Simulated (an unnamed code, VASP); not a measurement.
# HfS2 in two plane-wave programs

Aim: how closely do two programs agree when they are given the same cell, functional and k mesh? The cell is taken from a series of runs on this material, whose earlier steps may have relaxed, scaled, displaced or heated it; both programs get it as it stands.

Program: the unnamed code. Level of theory: plane waves, with VASP 6.6.1 beside it; PBE with D3(BJ). Results are calculated unless marked as measured.

## 1. The structure

It takes space group P-3m1 (No. 164, trigonal). The conventional cell has a = 3.678 Å, b = 3.678 Å, c = 5.722 Å, α = 90.00°, β = 90.00°, γ = 120.00°. Nearest to S lie 3 Hf at 2.56 Å. Nearest to Hf lie 6 S at 2.56 Å. Farther neighbours and most contacts between anions are not listed.

Structure file:

```xyz
3
Lattice="3.6778 0.0000 0.0000 -1.8389 3.1851 0.0000 0.0000 0.0000 5.7223" Properties=species:S:1:pos:R:3 pbc="T T T"
S     1.8389    1.0617    4.2988
S     0.0000    2.1234    1.4235
Hf    0.0000    0.0000    0.0000
```

## 2. VASP: zone-centre phonons, PBE with D3(BJ)

Second derivatives magnify differences that forces hide, and they need a tight electronic threshold.

Lines of VASP's logs that name or quote its potential files are left out.

File INCAR:

```
SYSTEM = HfS2
PREC = Accurate
ENCUT = 500
EDIFF = 1E-08
NELM = 120
ISMEAR = 0
SIGMA = 0.01
LREAL = .FALSE.
ALGO = Normal
GGA = PE
IVDW = 12
NBANDS = 17
LASPH = .TRUE.
LORBIT = 11
LWAVE = .FALSE.
LCHARG = .FALSE.
ISIF = 2
IBRION = 6
NFREE = 2
POTIM = 0.015
NSW = 1
GGA_COMPAT = .FALSE.
EFERMI = MIDGAP
KPAR = 2
```

File POSCAR:

```
HfS2
1.0
    3.6777903803      0.0000000000      0.0000000000
   -1.8388951901      3.1850598992      0.0000000000
    0.0000000000      0.0000000000      5.7222692066
S Hf
2 1
Direct
    0.6666666667      0.3333333333      0.7512405475
    0.3333333333      0.6666666667      0.2487594525
    0.0000000000      0.0000000000      0.0000000000
```

File KPOINTS:

```
Automatic mesh
0
Gamma
12 12 8
0 0 0
```

PAW data sets: S and Hf_pv (PBE family, release 64).

Launch:

```sh
$ mpirun -np 2 vasp_std
```

Numbers of over 12 decimals in the logs are rounded to 6 here.

What it wrote:

```text
[banner, memory and clock lines left out]
running    2 mpi-ranks, on    1 nodes
 distrk:  each k-point on    1 cores,    2 groups
 distr:  one band on    1 cores,    1 groups

 POSCAR found type information on POSCAR S Hf
 POSCAR found :  2 types and       3 ions
 LDA part: xc-table for (Slater+PW92), standard interpolation
 POSCAR, INCAR and KPOINTS ok, starting setup
 FFT: planning ... GRIDC
 FFT: planning ... GRID_SOFT
 FFT: planning ... GRID
 WAVECAR not read
 entering main loop
       N       E                     dE             d eps       ncg     rms          rms(c)
DAV:   1     0.904312138714E+02    0.90431E+02   -0.10756E+04  4462   0.111E+03
DAV:   2    -0.194827157608E+02   -0.10991E+03   -0.10690E+03  5921   0.238E+02
DAV:   3    -0.246981571692E+02   -0.52154E+01   -0.52005E+01  5919   0.458E+01
DAV:   4    -0.247599363847E+02   -0.61779E-01   -0.61749E-01  6194   0.580E+00
DAV:   5    -0.247611750340E+02   -0.12386E-02   -0.12385E-02  6208   0.763E-01    0.474E+01
DAV:   6    -0.229628067498E+02    0.17984E+01   -0.50234E+00  5154   0.107E+01    0.358E+01
DAV:   7    -0.229201183891E+02    0.42688E-01   -0.15676E+00  6138   0.724E+00    0.437E+00
DAV:   8    -0.228705145011E+02    0.49604E-01   -0.25447E-01  5345   0.279E+00    0.160E+00
DAV:   9    -0.228674013643E+02    0.31131E-02   -0.23512E-02  5851   0.938E-01    0.698E-01
DAV:  10    -0.228675076553E+02   -0.10629E-03   -0.30939E-03  5832   0.296E-01    0.324E-01
DAV:  11    -0.228675609842E+02   -0.53329E-04   -0.82883E-05  5709   0.703E-02    0.134E-01
DAV:  12    -0.228675633765E+02   -0.23923E-05   -0.17136E-05  5702   0.222E-02    0.225E-02
DAV:  13    -0.228675653520E+02   -0.19755E-05   -0.53228E-06  5501   0.128E-02    0.589E-03
DAV:  14    -0.228675654563E+02   -0.10437E-06   -0.70805E-07  5991   0.525E-03    0.431E-03
DAV:  15    -0.228675655181E+02   -0.61735E-07   -0.21967E-08  5671   0.920E-04    0.176E-03
DAV:  16    -0.228675655823E+02   -0.64248E-07   -0.26202E-08  4942   0.881E-04    0.861E-04
DAV:  17    -0.228675655536E+02    0.28769E-07   -0.15664E-09  3401   0.219E-04    0.585E-04
DAV:  18    -0.228675655447E+02    0.88094E-08   -0.56193E-10  2715   0.125E-04
   1 F= -.23855819E+02 E0= -.23855819E+02  d E =0.000000E+00
[... from here on, the cycles between the ionic steps are left out ...]
   2 F= -.23855287E+02 E0= -.23855287E+02  d E =0.000000E+00
   3 F= -.23855287E+02 E0= -.23855287E+02  d E =0.000000E+00
   4 F= -.23855735E+02 E0= -.23855735E+02  d E =0.000000E+00
   5 F= -.23853724E+02 E0= -.23853724E+02  d E =0.000000E+00
   6 F= -.23855420E+02 E0= -.23855420E+02  d E =0.000000E+00
   7 F= -.23855420E+02 E0= -.23855420E+02  d E =0.000000E+00
   8 F= -.23854176E+02 E0= -.23854176E+02  d E =0.000000E+00
 Finite differences progress:
  Degree of freedom:   4/  4
  Displacement:        1/  2
  Total:               7/  8
 bond charge predicted
       N       E                     dE             d eps       ncg     rms          rms(c)
DAV:   1    -0.228532094787E+02    0.12711E-01   -0.25617E+00  4460   0.123E+01    0.901E-01
DAV:   2    -0.228659672546E+02   -0.12758E-01   -0.14958E-01  5367   0.265E+00    0.397E-01
DAV:   3    -0.228660220151E+02   -0.54760E-04   -0.22504E-03  5981   0.392E-01    0.227E-01
DAV:   4    -0.228659307207E+02    0.91294E-04   -0.29191E-04  6207   0.999E-02    0.130E-01
DAV:   5    -0.228659177992E+02    0.12922E-04   -0.11365E-04  5631   0.743E-02    0.691E-02
DAV:   6    -0.228659199568E+02   -0.21576E-05   -0.92594E-06  6106   0.222E-02    0.402E-02
DAV:   7    -0.228659210942E+02   -0.11374E-05   -0.11574E-05  4832   0.175E-02    0.169E-02
DAV:   8    -0.228659206660E+02    0.42813E-06   -0.15617E-06  4933   0.709E-03    0.870E-03
DAV:   9    -0.228659206790E+02   -0.13014E-07   -0.44224E-07  5357   0.341E-03    0.267E-03
DAV:  10    -0.228659206888E+02   -0.97100E-08   -0.14008E-08  4389   0.724E-04
   9 F= -.23854176E+02 E0= -.23854176E+02  d E =0.000000E+00
 Finite differences progress:
  Degree of freedom:   4/  4
  Displacement:        2/  2
  Total:               8/  8
```

Parts of OUTCAR (step 2):

```text
ion  position               nearest neighbor table
   1  0.667  0.333  0.751-   3 2.56   3 2.56   3 2.56
   2  0.333  0.667  0.249-   3 2.56   3 2.56   3 2.56
   3  0.000  0.000  0.000-   1 2.56   2 2.56   1 2.56   2 2.56   1 2.56   2 2.56

  LATTYP: Found a hexagonal cell.
 ALAT       =     3.6777903803
 C/A-ratio  =     1.5558986823

 Subroutine GETGRP returns: Found 12 space group operations
 (whereof 12 operations were pure point group operations)

The static configuration has the point symmetry D_3d.

 Found    131 irreducible k-points:

   k-points           NKPTS =    131   k-points in BZ     NKDIM =    131   number of bands    NBANDS=     17

   dimension x,y,z NGX =    28 NGY =   28 NGZ =   42
   dimension x,y,z NGXF=    56 NGYF=   56 NGZF=   84

   ENCUT  =  500.0 eV  36.75 Ry    6.06 a.u.   6.71  6.71 10.43*2*pi/ulx,y,z

   NELECT =      22.0000    total number of electrons

 k-points in reciprocal lattice and weights: Automatic mesh
   0.00000000  0.00000000  0.00000000       0.001
   0.08333333  0.00000000  0.00000000       0.005
   0.16666667  0.00000000  0.00000000       0.005
   0.25000000  0.00000000  0.00000000       0.005
   0.33333333  0.00000000  0.00000000       0.005
   0.41666667 -0.00000000  0.00000000       0.005
   0.50000000  0.00000000  0.00000000       0.003
   0.08333333  0.08333333  0.00000000       0.005
   0.16666667  0.08333333  0.00000000       0.010
[...]
0.33333333  0.25000000  0.50000000       0.010
   0.33333333  0.33333333  0.50000000       0.002

 Edisp (eV)   -0.98826

 average (electrostatic) potential at core
       1 -87.1923       2 -87.1262       3 -39.3299

 E-fermi :   4.0040

 k-point     1 :       0.0000    0.0000    0.0000
  band No.  band energies     occupation
    ...
      7       0.4692      2.00000
      8       0.4692      2.00000
      9       3.1772      2.00000
     10       3.1772      2.00000
     11       3.5142      2.00000
     12       5.2567      0.00000
     13       5.2567      0.00000
     14       5.9738      0.00000
     15       8.6404      0.00000
     16       8.6404      0.00000
    ...

 k-point     2 :       0.0833    0.0000    0.0000
  band No.  band energies     occupation
    ...
      7       0.3988      2.00000
      8       0.5125      2.00000
      9       2.6657      2.00000
     10       2.9795      2.00000
     11       3.4964      2.00000
     12       5.2961      0.00000
     13       5.4906      0.00000
     14       6.0957      0.00000
     15       8.3085      0.00000
     16       8.6248      0.00000
    ...

 k-point     3 :       0.1667    0.0000    0.0000
  band No.  band energies     occupation
    ...
      7       0.2536      2.00000
      8       0.6253      2.00000
      9       1.6494      2.00000
     10       2.5870      2.00000
     11       3.3263      2.00000
     12       5.1759      0.00000
     13       5.9674      0.00000
     14       6.4022      0.00000
     15       8.3210      0.00000
     16       8.6649      0.00000
    ...

 Edisp (eV)   -0.98826

  Total      -1.56385    -1.56385    -0.21244    -0.00000     0.00000    -0.00000
  in kB     -37.37935   -37.37935    -5.07790    -0.00000     0.00000    -0.00000
  external pressure =      -26.61 kB  Pullay stress =        0.00 kB

  energy-cutoff  :      500.00
  volume of cell :       67.03
      direct lattice vectors                 reciprocal lattice vectors
     3.677790380  0.000000000  0.000000000     0.271902392  0.156982919  0.000000000
    -1.838895190  3.185059899  0.000000000     0.000000000  0.313965838  0.000000000
     0.000000000  0.000000000  5.722269207     0.000000000  0.000000000  0.174755847

 POSITION                                       TOTAL-FORCE (eV/Angst)
 -----------------------------------------------------------------------------------
      1.83890      1.06169      4.29880         0.000000      0.000000     -0.043331
     -0.00000      2.12337      1.42347         0.000000     -0.000000     -0.175865
      0.00000      0.00000     -0.01500        -0.000000      0.000000      0.219196
 -----------------------------------------------------------------------------------
    total drift:                                0.000001     -0.000000      0.000200

  FREE ENERGIE OF THE ION-ELECTRON SYSTEM (eV)
  ---------------------------------------------------
  free  energy   TOTEN  =       -23.8541760074 eV

  energy  without entropy=      -23.8541760074  energy(sigma->0) =      -23.85417601

 Eigenvectors and eigenvalues of the dynamical matrix
 ----------------------------------------------------

   1 f  =    9.595898 THz    60.292805 2PiTHz  320.084704 cm-1    39.685428 meV
             X         Y         Z           dx          dy          dz
      1.838895  1.061687  4.298801     0.000000    0.000000   -0.707107
     -0.000000  2.123373  1.423469    -0.000000   -0.000000    0.707107
      0.000000  0.000000  0.000000    -0.000000   -0.000000    0.000000

   2 f  =    8.697232 THz    54.646318 2PiTHz  290.108418 cm-1    35.968844 meV
             X         Y         Z           dx          dy          dz
      1.838895  1.061687  4.298801     0.000000   -0.000000   -0.606440
     -0.000000  2.123373  1.423469     0.000000   -0.000000   -0.606440
      0.000000  0.000000  0.000000    -0.000000    0.000000    0.514259

   3 f  =    7.645294 THz    48.036798 2PiTHz  255.019555 cm-1    31.618381 meV
             X         Y         Z           dx          dy          dz
      1.838895  1.061687  4.298801    -0.224814   -0.670417   -0.000000
     -0.000000  2.123373  1.423469     0.224814    0.670417    0.000000
      0.000000  0.000000  0.000000     0.000000    0.000000    0.000000

   4 f  =    7.645294 THz    48.036798 2PiTHz  255.019555 cm-1    31.618381 meV
             X         Y         Z           dx          dy          dz
      1.838895  1.061687  4.298801     0.670417   -0.224814    0.000000
     -0.000000  2.123373  1.423469    -0.670417    0.224814   -0.000000
      0.000000  0.000000  0.000000    -0.000000   -0.000000   -0.000000

   5 f  =    4.295386 THz    26.988705 2PiTHz  143.278646 cm-1    17.764280 meV
             X         Y         Z           dx          dy          dz
      1.838895  1.061687  4.298801    -0.192832   -0.575042   -0.000000
     -0.000000  2.123373  1.423469    -0.192832   -0.575042   -0.000000
      0.000000  0.000000  0.000000     0.163446    0.487412   -0.000000

   6 f  =    4.295386 THz    26.988705 2PiTHz  143.278646 cm-1    17.764280 meV
             X         Y         Z           dx          dy          dz
      1.838895  1.061687  4.298801    -0.575042    0.192832    0.000000
     -0.000000  2.123373  1.423469    -0.575042    0.192832   -0.000000
      0.000000  0.000000  0.000000     0.487412   -0.163446    0.000000

   7 f/i=    0.000214 THz     0.001342 2PiTHz    0.007126 cm-1     0.000884 meV
             X         Y         Z           dx          dy          dz
      1.838895  1.061687  4.298801     0.360875   -0.043722    0.000000
     -0.000000  2.123373  1.423469     0.360875   -0.043722    0.000000
      0.000000  0.000000  0.000000     0.851512   -0.103164    0.000000

   8 f/i=    0.000214 THz     0.001342 2PiTHz    0.007126 cm-1     0.000884 meV
             X         Y         Z           dx          dy          dz
      1.838895  1.061687  4.298801     0.043722    0.360875   -0.000000
     -0.000000  2.123373  1.423469     0.043722    0.360875   -0.000000
      0.000000  0.000000  0.000000     0.103164    0.851512   -0.000000

   9 f/i=    0.001315 THz     0.008261 2PiTHz    0.043854 cm-1     0.005437 meV
             X         Y         Z           dx          dy          dz
      1.838895  1.061687  4.298801    -0.000000    0.000000    0.363636
     -0.000000  2.123373  1.423469    -0.000000    0.000000    0.363636
      0.000000  0.000000  0.000000    -0.000000    0.000000    0.857635

 ELASTIC MODULI CONTR FROM IONIC RELAXATION (kBar)
 Direction    XX          YY          ZZ          XY          YZ          ZX
 --------------------------------------------------------------------------------
 XX        -440.8631   -315.2848   -569.4261     -0.0000    205.1481      0.0000
 YY        -315.2848   -440.8631   -569.4261     -0.0000   -205.1481     -0.0000
 ZZ        -569.4261   -569.4261   -857.6261     -0.0000     -0.0000      0.0000
 XY          -0.0000     -0.0000     -0.0000    -62.7891     -0.0000    205.1479
 YZ         205.1481   -205.1481     -0.0000     -0.0000   -670.2710     -0.0000
 ZX           0.0000     -0.0000      0.0000    205.1479     -0.0000   -670.2699
 --------------------------------------------------------------------------------

 total charge
# of ion       s       p       d       tot
------------------------------------------
    1        1.341   2.427   0.000   3.767
    2        1.341   2.427   0.000   3.767
    3        0.307   6.507   1.410   8.225
--------------------------------------------------
tot          2.989  11.360   1.410  15.760

[... 3 further parts left out ...]
```

Levels, forces or a CONTCAR printed for this step are those of its last displaced cell, not of the structure at rest.

(Part 1 of 2 ends here.)

[Lines on the potential files, build, host, timing and source positions are cut from VASP's logs without a mark.]

[Logs are printed without paths, hosts, clocks, repeated set-up lines and the standing remarks that a program may print on its own settings, such as how far it seeks lower states.]

[Hosts, paths, dates, database ids (printed as entryN), source tags and the programs' standing remarks are cut or masked in the printed files.]

[VASP runs that did not converge can be left out without a line of their own.]
